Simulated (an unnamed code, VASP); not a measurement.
# Cross-check of NaF (60-degree jump of the V_K centre in NaF) between VASP and the unnamed code, part 2 of 2

Wanted: the spread between two codes on one cell, functional and k mesh. The unnamed-code run is a path of several images between two structures; VASP solves one of them, and the two are compared there.

VASP 6.6.1 and the unnamed code.

So far: The starting structure; the unnamed code: path of images, PBE.

## 3. VASP: single point, PBE

Level of this step: VASP Kohn-Sham DFT of a periodic cell, PBE, VASP PAW PBE potentials, recommended, spin-polarised from a ferromagnetic start; plane waves and PAW (Na_pv, F) (VASP).

The same cell, functional, mesh and smearing now go to VASP, with its own data sets.

Lines of VASP's logs that name or quote its potential files are left out.

Input file INCAR:

```
SYSTEM = NaF
PREC = Accurate ; ENCUT = 520
EDIFF = 1E-6 ; ISMEAR = -1
SIGMA = 0.01 ; LREAL = Auto
LASPH = .True. ; NELM = 150
ALGO = Normal ; ISIF = 2
LWAVE = .False. ; LCHARG = .False.
ISPIN = 2 ; MAGMOM = 0 0 0 0 0 0 0 0 0 0 0 0 0 0 0 0 0 0 0 0 0 0 0 0 0 0 0 0 0 0 0 0 0.03 0.03 0.03 0.03 0.03 0.03 0.03 0.03 0.03 0.03 0.03 0.03 0.03 0.03 0.03 0.03 0.03 0.03 0.03 0.03 0.03 0.03 0.03 0.03 0.03 0.03 0.03 0.03 0.03 0.03 0.03 0.03
LORBIT = 11 ; NUPDOWN = 1.0
GGA = PE ; NBANDS = 266
NELECT = 447.0
```

Input file POSCAR:

```
NaF
1.0
    9.4021393100      0.0000000000      0.0000000000
    0.0000000000      9.4021393100      0.0000000000
    0.0000000000      0.0000000000      9.4021393100
Na F
32 32
Direct
   -0.0000155284      0.0001831498      0.0001831498
    0.0001241207      0.2502701696      0.2502701696
    0.2500000183      0.0003307758      0.2501634918
    0.2500000183      0.2501634918      0.0003307758
    0.0001047634     -0.0001178455      0.5000736370
    0.0001047634      0.2499264181      0.7501179006
    0.2500000183     -0.0000557320      0.7500557870
    0.2500000183      0.2501075471      0.4998925080
    0.0001047634      0.5000736370     -0.0001178455
    0.0001047634      0.7501179006      0.2499264181
    0.2500000183      0.4998925080      0.2501075471
    0.2500000183      0.7500557870     -0.0000557320
    0.0001241207      0.4997297791      0.4997297791
   -0.0000155284      0.7498167989      0.7498167989
    0.2500000183      0.4998365633      0.7496692793
    0.2500000183      0.7496692793      0.4998365633
    0.5000155651      0.0001831498      0.0001831498
    0.4998759160      0.2502701696      0.2502701696
    0.7499999487      0.0002031453      0.2500957412
    0.7499999487      0.2500957412      0.0002031453
    0.4998952733     -0.0001178455      0.5000736370
    0.4998952733      0.2499264181      0.7501179006
    0.7499999487     -0.0000098914      0.7500099464
    0.7499999487      0.2498903625      0.5001095862
    0.4998952733      0.5000736370     -0.0001178455
    0.4998952733      0.7501179006      0.2499264181
    0.7499999487      0.5001095862      0.2498903625
    0.7499999487      0.7500099464     -0.0000098914
    0.4998759160      0.4997297791      0.4997297791
    0.5000155651      0.7498167989      0.7498167989
    0.7499999487      0.4999043138      0.7497968034
    0.7499999487      0.7497968034      0.4999043138
    0.0000841298      0.0001486896      0.2500843609
    0.0000841298      0.2500843609      0.0001486896
    0.2500000183      0.0002251615      0.0002251615
    0.2500000183      0.2505227717      0.2505227717
    0.0000569019     -0.0001965510      0.7501964997
   -0.0001989973      0.2498155922      0.5001843564
    0.2500000183     -0.0001189091      0.5000327952
    0.2500000183      0.2499672598      0.7501188578
   -0.0001989973      0.5001843564      0.2498155922
    0.0000569019      0.7501964997     -0.0001965510
    0.2500000183      0.5000327952     -0.0001189091
    0.2500000183      0.7501188578      0.2499672598
    0.0000841298      0.4999155878      0.7498512591
    0.0000841298      0.7498512591      0.4999155878
    0.2500000183      0.4994772833      0.4994772833
    0.2500000183      0.7497748935      0.7497748935
    0.4999158005      0.0001486896      0.2500843609
    0.4999158005      0.2500843609      0.0001486896
    0.7499999487      0.0000780673      0.0000780673
    0.7499999487      0.2501195656      0.2501195656
    0.4999431348     -0.0001965510      0.7501964997
    0.5001990340      0.2498155922      0.5001843564
    0.7499999487     -0.0002139939      0.5000433247
    0.7499999487      0.2499567303      0.7502139425
    0.5001990340      0.5001843564      0.2498155922
    0.4999431348      0.7501964997     -0.0001965510
    0.7499999487      0.5000433247     -0.0002139939
    0.7499999487      0.7502139425      0.2499567303
    0.4999158005      0.4999155878      0.7498512591
    0.4999158005      0.7498512591      0.4999155878
    0.7499999487      0.4998803831      0.4998803831
    0.7499999487      0.7499219877      0.7499219877
```

Input file KPOINTS:

```
regular mesh
0
Gamma
  1 1 1
  0 0 0
```

The projector-augmented-wave data sets are Na_pv and F (PBE family, release 64).

On the command line:

```bash
mpirun -np 1 vasp_gam > vasp.out
```

Numbers of over 12 decimals in the logs are rounded to 6 here.

Output:

```text
[banner, memory and clock lines left out]
POSCAR found type information on POSCAR NaF
[...]
LDA part: xc-table for (Slater+PW92), standard interpolation
 POSCAR, INCAR and KPOINTS ok, starting setup
[...]
entering main loop
N       E                     dE             d eps       ncg     rms          rms(c)
DAV:   1     0.980595156196E+04    0.98060E+04   -0.23409E+05  1128   0.225E+03
DAV:   2     0.174821836941E+04   -0.80577E+04   -0.78279E+04  1184   0.672E+02
DAV:   3    -0.832111785636E+02   -0.18314E+04   -0.17530E+04  1144   0.313E+02
DAV:   4    -0.290538517040E+03   -0.20733E+03   -0.20450E+03  1232   0.944E+01
[...]
DAV:  13    -0.271885417069E+03   -0.53382E-06   -0.25937E-05  1176   0.193E-02    0.192E-02
DAV:  14    -0.271885418693E+03   -0.16247E-05   -0.98193E-06  1008   0.134E-02    0.106E-02
DAV:  15    -0.271885419232E+03   -0.53804E-06   -0.36600E-06   864   0.796E-03
   1 F= -.27188542E+03 E0= -.27187587E+03  d E =-.190954E-01  mag=     1.0000
[... lines that VASP prints between these steps are left out ...]
```

From OUTCAR (step 3):

```text
  FREE ENERGIE OF THE ION-ELECTRON SYSTEM (eV)
  ---------------------------------------------------
  free  energy   TOTEN  =      -271.8854192315 eV

  energy  without entropy=     -271.8663238664  energy(sigma->0) =     -271.87587155

 magnetization (x)
# of ion       s       p       d       tot
------------------------------------------
    1       -0.000  -0.000   0.000  -0.000
    2       -0.000  -0.000   0.000  -0.000
    3       -0.000  -0.000   0.000  -0.000
    4       -0.000  -0.000   0.000  -0.000
    5       -0.000  -0.000   0.000  -0.000
    6       -0.000  -0.000   0.000  -0.000
    7       -0.000  -0.000   0.000  -0.000
    8       -0.000  -0.000   0.000  -0.000
    9       -0.000  -0.000   0.000  -0.000
   10       -0.000  -0.000   0.000  -0.000
   11       -0.000  -0.000   0.000  -0.000
   12       -0.000  -0.000   0.000  -0.000
   13       -0.000  -0.000   0.000  -0.000
[...]
--------------------------------------------------
tot         -0.001   0.886   0.000   0.885
```

The cell is charged against a uniform background.

The run ends at a pressure of -0.91 GPa, with forces up to 0.015 eV/Å.

## 4. Differences

Known differences besides the potentials themselves: VASP starts from the moments at which the unnamed code ended; the cutoff is 420 eV in the unnamed code and 520 eV in VASP (PREC = Accurate, projectors in real space). Total energies have different zeros and are not compared.

The largest component of a force difference here is 5 meV/Å. Moments aren't recorded for both runs of this pair, so they may hold unlike magnetic states. The cell carries a charge of +1 e against a uniform background, so its pressure also hangs on how the neutralising background is counted, and in a defect's cell a gap may be the spacing between its levels.

## 5. Outcome

- r.m.s. force difference (single point, PBE): 1.5 meV/Å

What this shows: The r.m.s. force difference is 1.5 meV/Å (single point, PBE), within the 12 meV/Å picked in this series as the mark of a large difference. The data sets hold unlike numbers of valence electrons (511 in the unnamed code and 447 in VASP), so part of the differences may come from the potentials. Such differences can come from data sets, numerical settings and the points named under the comparisons, not from the functional's error against experiment.

[Lines on the potential files, build, host, timing and source positions are cut from VASP's logs without a mark.]

[Logs are printed without paths, hosts, clocks, repeated set-up lines and the standing remarks that a program may print on its own settings, such as how far it seeks lower states.]

[Hosts, paths, dates, database ids (printed as entryN), source tags and the programs' standing remarks are cut or masked in the printed files.]

[VASP runs that did not converge can be left out without a line of their own.]
